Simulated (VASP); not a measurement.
**Lattice vibrations of MnS**

Wanted: whether MnS is dynamically stable, and its vibrational spectrum. The start is a computed cell from the Materials Project.

Calculated with VASP 6.6.1; PBEsol, spin-polarised from a ferromagnetic start (one magnetic atom a cell); plane waves and PAW (Mn, S), in the first sound run; inputs show where later runs differ.

## 1. Starting point

It takes space group R-3m (No. 166, trigonal). The conventional cell has a = 3.660 Å, b = 3.660 Å, c = 8.913 Å, α = 90.00°, β = 90.00°, γ = 120.00°. Mn has 6 S at 2.58 Å nearest. Nearest to S lie 6 Mn at 2.58 Å. Farther neighbours and most contacts between anions are not listed.

Structure file:

```cif
data_structure
_symmetry_space_group_name_H-M 'R-3m:H'
_symmetry_Int_Tables_number 166
_cell_length_a 3.6600
_cell_length_b 3.6600
_cell_length_c 8.9128
_cell_angle_alpha 90.000
_cell_angle_beta 90.000
_cell_angle_gamma 120.000
_cell_volume 103.40
loop_
_atom_site_label
_atom_site_type_symbol
_atom_site_symmetry_multiplicity
_atom_site_Wyckoff_symbol
_atom_site_fract_x
_atom_site_fract_y
_atom_site_fract_z
_atom_site_occupancy
Mn1 Mn 3 a 0.00000 0.00000 0.00000 1
S1 S 3 b 0.33333 0.66667 0.16667 1
```

## 2. Relax the host

First cell and atoms are relaxed at a raised cutoff, so that later runs start from this functional's own cell.

INCAR

```
SYSTEM = MnS
PREC = Accurate
ENCUT = 360
EDIFF = 1E-06
NELM = 120
ISMEAR = 0
SIGMA = 0.05
LREAL = .FALSE.
ALGO = Normal
GGA = PS
NBANDS = 16
ISPIN = 2
MAGMOM = 4 0
LASPH = .TRUE.
LMAXMIX = 4
LORBIT = 11
LWAVE = .FALSE.
LCHARG = .FALSE.
KPAR = 4
IBRION = 2
NSW = 40
ISIF = 3
EDIFFG = -0.02
POTIM = 0.4
```

POSCAR

```
MnS
1.0
    1.8299960138      1.0565486912      2.9709202777
   -1.8299960138      1.0565486912      2.9709202777
    0.0000000000     -2.1130973823      2.9709202777
Mn S
1 1
Direct
    0.0000000000      0.0000000000      0.0000000000
    0.5000000000      0.5000000000      0.5000000000
```

KPOINTS

```
Automatic mesh
0
Gamma
6 6 6
0 0 0
```

The projector-augmented-wave data sets are Mn and S (PBE family, release 64).

Command:

```console
$ mpirun -np 4 vasp_std
```

The program printed:

```text
[banner, memory and clock lines left out]
running    4 mpi-ranks, on    1 nodes
 distrk:  each k-point on    1 cores,    4 groups
 distr:  one band on    1 cores,    1 groups

 POSCAR found type information on POSCAR MnS
 POSCAR found :  2 types and       2 ions
|                                                                             |
|               ----> ADVICE to this user running VASP <----                  |
|                                                                             |
|     You enforced a specific xc type in the INCAR file but a different       |
|     [... a line on the potential file left out ...]
|     I HOPE YOU KNOW WHAT YOU ARE DOING!                                     |
|                                                                             |

 LDA part: xc-table for (Slater+PW92), standard interpolation
 POSCAR, INCAR and KPOINTS ok, starting setup
 FFT: planning ... GRIDC
 FFT: planning ... GRID_SOFT
 FFT: planning ... GRID
 WAVECAR not read
 entering main loop
       N       E                     dE             d eps       ncg     rms          rms(c)
DAV:   1     0.447961181287E+02    0.44796E+02   -0.44303E+03  2144   0.594E+02
DAV:   2    -0.127672034543E+02   -0.57563E+02   -0.49239E+02  2320   0.144E+02
DAV:   3    -0.159910500947E+02   -0.32238E+01   -0.31641E+01  2648   0.389E+01
DAV:   4    -0.160606127956E+02   -0.69563E-01   -0.69534E-01  2408   0.561E+00
DAV:   5    -0.160633124058E+02   -0.26996E-02   -0.26996E-02  2912   0.120E+00    0.123E+01
DAV:   6    -0.152393196756E+02    0.82399E+00   -0.88104E+00  2592   0.492E+01    0.161E+01
DAV:   7    -0.148953759210E+02    0.34394E+00   -0.15404E+00  2440   0.228E+01    0.727E+00
DAV:   8    -0.149057173863E+02   -0.10341E-01   -0.63942E-02  2880   0.220E+00    0.382E+00
DAV:   9    -0.148908918299E+02    0.14826E-01   -0.20306E-02  2952   0.158E+00    0.856E-01
DAV:  10    -0.148955803742E+02   -0.46885E-02   -0.45825E-03  2712   0.510E-01    0.243E-01
DAV:  11    -0.148951084307E+02    0.47194E-03   -0.71498E-04  3056   0.346E-01    0.112E-01
DAV:  12    -0.148951421690E+02   -0.33738E-04   -0.35858E-04  2896   0.112E-01    0.944E-02
DAV:  13    -0.148951272778E+02    0.14891E-04   -0.73337E-05  3104   0.112E-01    0.408E-02
DAV:  14    -0.148951304286E+02   -0.31508E-05   -0.89347E-06  2960   0.394E-02    0.287E-02
DAV:  15    -0.148951324108E+02   -0.19822E-05   -0.18348E-06  2248   0.195E-02    0.477E-03
DAV:  16    -0.148951323815E+02    0.29268E-07   -0.35097E-07  1168   0.472E-03
   1 F= -.14895132E+02 E0= -.14894175E+02  d E =-.148951E+02  mag=     4.6059
 curvature:   0.00 expect dE= 0.000E+00 dE for cont linesearch  0.000E+00
 trial: gam= 0.00000 g(F)=  0.769E-60 g(S)=  0.117E+00 ort = 0.000E+00 (trialstep = 0.100E+01)
 search vector abs. value=  0.117E+00
 bond charge predicted
       N       E                     dE             d eps       ncg     rms          rms(c)
DAV:   1    -0.153765537603E+02   -0.48142E+00   -0.91114E+00  2136   0.441E+01    0.702E+00
DAV:   2    -0.149974202626E+02    0.37913E+00   -0.71393E-01  2408   0.146E+01    0.540E+00
DAV:   3    -0.149910834012E+02    0.63369E-02   -0.93056E-02  2704   0.288E+00    0.166E+00
DAV:   4    -0.149807889278E+02    0.10294E-01   -0.31460E-02  2840   0.111E+00    0.934E-01
DAV:   5    -0.149793682929E+02    0.14206E-02   -0.16361E-03  2816   0.656E-01    0.670E-01
DAV:   6    -0.149784910346E+02    0.87726E-03   -0.85265E-04  2608   0.224E-01    0.121E-01
DAV:   7    -0.149784800761E+02    0.10958E-04   -0.10328E-04  3096   0.114E-01    0.765E-02
DAV:   8    -0.149784749663E+02    0.51099E-05   -0.25524E-05  2648   0.460E-02    0.391E-02
DAV:   9    -0.149784743648E+02    0.60148E-06   -0.17323E-06  2160   0.154E-02
   2 F= -.14978474E+02 E0= -.14978034E+02  d E =-.833420E-01  mag=     4.4442
[...]
3 F= -.14979872E+02 E0= -.14979384E+02  d E =-.847393E-01  mag=     4.4408
[...]
4 F= -.14978769E+02 E0= -.14978136E+02  d E =-.836364E-01  mag=     4.4037
[...]
5 F= -.14980038E+02 E0= -.14979487E+02  d E =-.849055E-01  mag=     4.4307
 curvature:  -0.10 expect dE=-0.465E-05 dE for cont linesearch -0.104E-05
 ZBRENT: interpolating
 opt :   1.1401  next Energy=   -14.980042 (dE=-0.849E-01)
 bond charge predicted
       N       E                     dE             d eps       ncg     rms          rms(c)
DAV:   1    -0.149802467120E+02   -0.20888E-03   -0.51547E-03  2104   0.107E+00    0.166E-01
DAV:   2    -0.149800445545E+02    0.20216E-03   -0.43448E-04  2384   0.372E-01    0.137E-01
DAV:   3    -0.149800391061E+02    0.54484E-05   -0.47377E-05  2792   0.666E-02    0.374E-02
DAV:   4    -0.149800320872E+02    0.70189E-05   -0.19269E-05  2856   0.255E-02    0.206E-02
DAV:   5    -0.149800308969E+02    0.11903E-05   -0.12324E-06  1656   0.202E-02    0.149E-02
DAV:   6    -0.149800298011E+02    0.10957E-05   -0.53177E-07  1112   0.592E-03    0.328E-03
DAV:   7    -0.149800296902E+02    0.11093E-06   -0.13731E-07  1096   0.486E-03
   6 F= -.14980030E+02 E0= -.14979501E+02  d E =-.848973E-01  mag=     4.4354
 curvature:  -0.45 expect dE=-0.232E-04 dE for cont linesearch -0.761E-05
 trial: gam=-0.01155 g(F)=  0.765E-59 g(S)=  0.513E-04 ort = 0.141E-02 (trialstep = 0.103E+01)
 search vector abs. value=  0.345E-04
 reached required accuracy - stopping structural energy minimisation
```

The job ended after 15 s (4 MPI ranks of Intel Xeon 6975P-C (Granite Rapids), shared host; peak memory 0.59 GiB).

The logs omit lines about the potential files and the build; timing stands in the text.

Parts of OUTCAR (step 2):

```text
ion  position               nearest neighbor table
   1  0.000  0.000  0.000-   2 2.58   2 2.58   2 2.58   2 2.58   2 2.58   2 2.58
   2  0.500  0.500  0.500-   1 2.58   1 2.58   1 2.58   1 2.58   1 2.58   1 2.58

  LATTYP: Found a trigonal (rhomboedric) cell.
 ALAT       =     3.6457575130
 COS(alpha) =     0.4960879726

 Subroutine GETGRP returns: Found 12 space group operations
 (whereof 12 operations were pure point group operations)

The static configuration has the point symmetry D_3d.

 Found     32 irreducible k-points:

   k-points           NKPTS =     32   k-points in BZ     NKDIM =     32   number of bands    NBANDS=     16

   dimension x,y,z NGX =    24 NGY =   24 NGZ =   24
   dimension x,y,z NGXF=    48 NGYF=   48 NGZF=   48

   ENCUT  =  360.0 eV  26.46 Ry    5.14 a.u.   5.64  5.64  5.64*2*pi/ulx,y,z

   NELECT =      13.0000    total number of electrons

 k-points in reciprocal lattice and weights: Automatic mesh
   0.00000000  0.00000000  0.00000000       0.005
   0.16666667 -0.00000000 -0.00000000       0.028
   0.33333333  0.00000000 -0.00000000       0.028
   0.50000000  0.00000000 -0.00000000       0.014
   0.16666667  0.16666667 -0.00000000       0.028
   0.33333333  0.16666667  0.00000000       0.056
   0.50000000  0.16666667  0.00000000       0.056
  -0.33333333  0.16666667  0.00000000       0.056
  -0.16666667  0.16666667  0.00000000       0.028
[...]
-0.33333333  0.50000000  0.33333333       0.028
   0.50000000  0.50000000  0.50000000       0.005

 average (electrostatic) potential at core
       1 -43.2555       2 -85.5638

 E-fermi :   6.6091

 spin component 1
 k-point     1 :       0.0000    0.0000    0.0000
  band No.  band energies     occupation
    ...
      5       3.4168      1.00000
      6       3.4168      1.00000
      7       4.7397      1.00000
      8       4.7397      1.00000
      9       4.7739      1.00000
     10       9.3523      0.00000
     11      15.5485      0.00000
     12      15.5485      0.00000
     13      15.6018      0.00000
     14      17.3730      0.00000
    ...

 k-point     2 :       0.1667   -0.0000   -0.0000
  band No.  band energies     occupation
    ...
      5       3.4834      1.00000
      6       3.4901      1.00000
      7       4.2380      1.00000
      8       5.7430      1.00000
      9       5.7592      1.00000
     10      10.6636      0.00000
     11      14.0612      0.00000
     12      15.1485      0.00000
     13      15.1906      0.00000
     14      17.1768      0.00000
    ...

 k-point     3 :       0.3333    0.0000   -0.0000
  band No.  band energies     occupation
    ...
      3       1.7330      1.00000
      4       1.7509      1.00000
      5       3.8273      1.00000
      6       3.8346      1.00000
      7       4.3099      1.00000
      8       7.0215      0.00000
      9       7.0247      0.00000
     10      10.2774      0.00000
     11      13.1608      0.00000
     12      13.1959      0.00000
    ...

 k-point     4 :       0.5000    0.0000   -0.0000
  band No.  band energies     occupation
    ...
      3       1.4295      1.00000
      4       1.4482      1.00000
      5       4.0152      1.00000
      6       4.0225      1.00000
      7       4.4574      1.00000
      8       7.6315      0.00000
      9       7.6366      0.00000
     10       9.5523      0.00000
     11      12.1576      0.00000
     12      12.1967      0.00000
    ...

 k-point     5 :       0.1667    0.1667   -0.0000
  band No.  band energies     occupation
    ...
      5       3.1212      1.00000
      6       3.4991      1.00000
      7       4.9303      1.00000
      8       4.9471      1.00000
      9       5.3340      1.00000
     10      11.4897      0.00000
     11      13.8586      0.00000
     12      14.0524      0.00000
     13      15.5406      0.00000
     14      15.5670      0.00000
    ...

 k-point     6 :       0.3333    0.1667    0.0000
  band No.  band energies     occupation
    ...
      5       3.4313      1.00000
      6       3.8531      1.00000
      7       4.4466      1.00000
      8       5.5112      1.00000
      9       6.4061      1.00000
     10      11.3812      0.00000
     11      12.4137      0.00000
     12      13.9835      0.00000
     13      15.0899      0.00000
     14      17.2781      0.00000
    ...

  Total       -0.0339240     -0.0339240      0.0189493      0.0000000      0.0000000      0.0000000
  in kB       -1.7350181     -1.7350181      0.9691488      0.0000000      0.0000000      0.0000000
  external PRESSURE =      -0.8336291 kB  Pullay stress =       0.0000000 kB

  energy-cutoff  :      360.00
  volume of cell :       31.33
      direct lattice vectors                 reciprocal lattice vectors
     1.771401376  1.022719061  2.881965381     0.282262398  0.162964271  0.115661810
    -1.771401376  1.022719061  2.881965381    -0.282262398  0.162964271  0.115661810
     0.000000000 -2.045438122  2.881965381     0.000000000 -0.325928543  0.115661810

 POSITION                                       TOTAL-FORCE (eV/Angst)
 -----------------------------------------------------------------------------------
     -0.00000      0.00000      0.00000         0.000000     -0.000000     -0.000000
      0.00000      0.00000      4.32295        -0.000000      0.000000      0.000000
 -----------------------------------------------------------------------------------
    total drift:                               -0.000000     -0.000000     -0.000000

  FREE ENERGIE OF THE ION-ELECTRON SYSTEM (eV)
  ---------------------------------------------------
  free  energy   TOTEN  =       -14.9800296902 eV

  energy  without entropy=      -14.9789727083  energy(sigma->0) =      -14.97950120

 reached required accuracy - stopping structural energy minimisation

 total charge
# of ion       s       p       d       tot
------------------------------------------
    1        0.246   0.262   4.969   5.476
    2        1.325   2.393   0.000   3.718
--------------------------------------------------
tot          1.571   2.655   4.969   9.194

 magnetization (x)
# of ion       s       p       d       tot
------------------------------------------
    1        0.055   0.046   3.917   4.017
    2        0.029   0.059   0.000   0.087
--------------------------------------------------
tot          0.083   0.104   3.917   4.104

[... 6 further parts left out ...]
```

The cell holds one magnetic atom, so no antiferromagnetic order fits into it. The k-mesh is coarse for a metal. The PAW data sets were made with PBE, which is usual practice but a small mismatch for other functionals. After so large a change of volume the plane waves of the start cell no longer fit, so the final stress carries a basis-set error. The data set Mn keeps the semicore shell frozen, which is cheaper and a little less accurate. The run keeps the 12 symmetry operations of its start, so it cannot find a distortion of lower symmetry.

The steps of the relaxation:

| step | energy less that of the first step (eV) | largest force (eV/Å) | pressure (GPa) | volume (Å³) |
| --- | --- | --- | --- | --- |
| 1 | 0.0000 | 0.0000 | -6.62 | 34.47 |
| 2 | -0.0833 | 0.0000 | -1.21 | 31.70 |
| 3 | -0.0847 | 0.0000 | -0.43 | 31.43 |
| 4 | -0.0836 | 0.0000 | 1.00 | 30.89 |
| 5 | -0.0849 | 0.0000 | 0.07 | 31.26 |
| 6 | -0.0849 | 0.0000 | -0.08 | 31.33 |

| conventional cell, symmetrised | before | after | change |
| --- | --- | --- | --- |
| a (Å) | 3.660 | 3.543 | -3.2 % |
| b (Å) | 3.660 | 3.543 | -3.2 % |
| c (Å) | 8.913 | 8.646 | -3.0 % |
| volume (Å³/atom) | 17.23 | 15.66 | -9.1 % |

The relaxed structure:

```cif
data_structure
_symmetry_space_group_name_H-M 'P 1'
_symmetry_Int_Tables_number 1
_cell_length_a 3.5341
_cell_length_b 3.5341
_cell_length_c 3.5341
_cell_angle_alpha 60.164
_cell_angle_beta 60.164
_cell_angle_gamma 60.164
_cell_volume 31.33
loop_
_atom_site_label
_atom_site_type_symbol
_atom_site_fract_x
_atom_site_fract_y
_atom_site_fract_z
_atom_site_occupancy
Mn1 Mn 0.00000 0.00000 0.00000 1
S2 S 0.50000 0.50000 0.50000 1
```

This step gave:

```
electronic cycles                                 : 54
electrons                                         : 13
free energy (TOTEN)                               : -14.98 eV
energy at zero smearing                           : -14.98 eV
Fermi energy                                      : 6.609 eV
pressure                                          : -0.08336 GPa
moment of the cell, from the last line of the log : 4.435 μB
labelled metallic, from the levels on this mesh   : yes
```

Spin moment in the PAW sphere by atom:

| atom | spin moment in the PAW sphere (μB) |
| --- | --- |
| Mn1 | 4.02 |
| S2 | 0.09 |

The run ended after 6 ionic steps, 0.085 eV below its first step, once forces and stress met EDIFFG = -0.02.

[end of part 1 of 4]

[Lines on the potential files, build, host, timing and source positions are cut from VASP's logs without a mark.]

[Logs are printed without paths, hosts, clocks, repeated set-up lines and the standing remarks that a program may print on its own settings, such as how far it seeks lower states.]

[Hosts, paths, dates, database ids (printed as entryN), source tags and the programs' standing remarks are cut or masked in the printed files.]

[Runs that stopped without an error message from VASP are left out.]
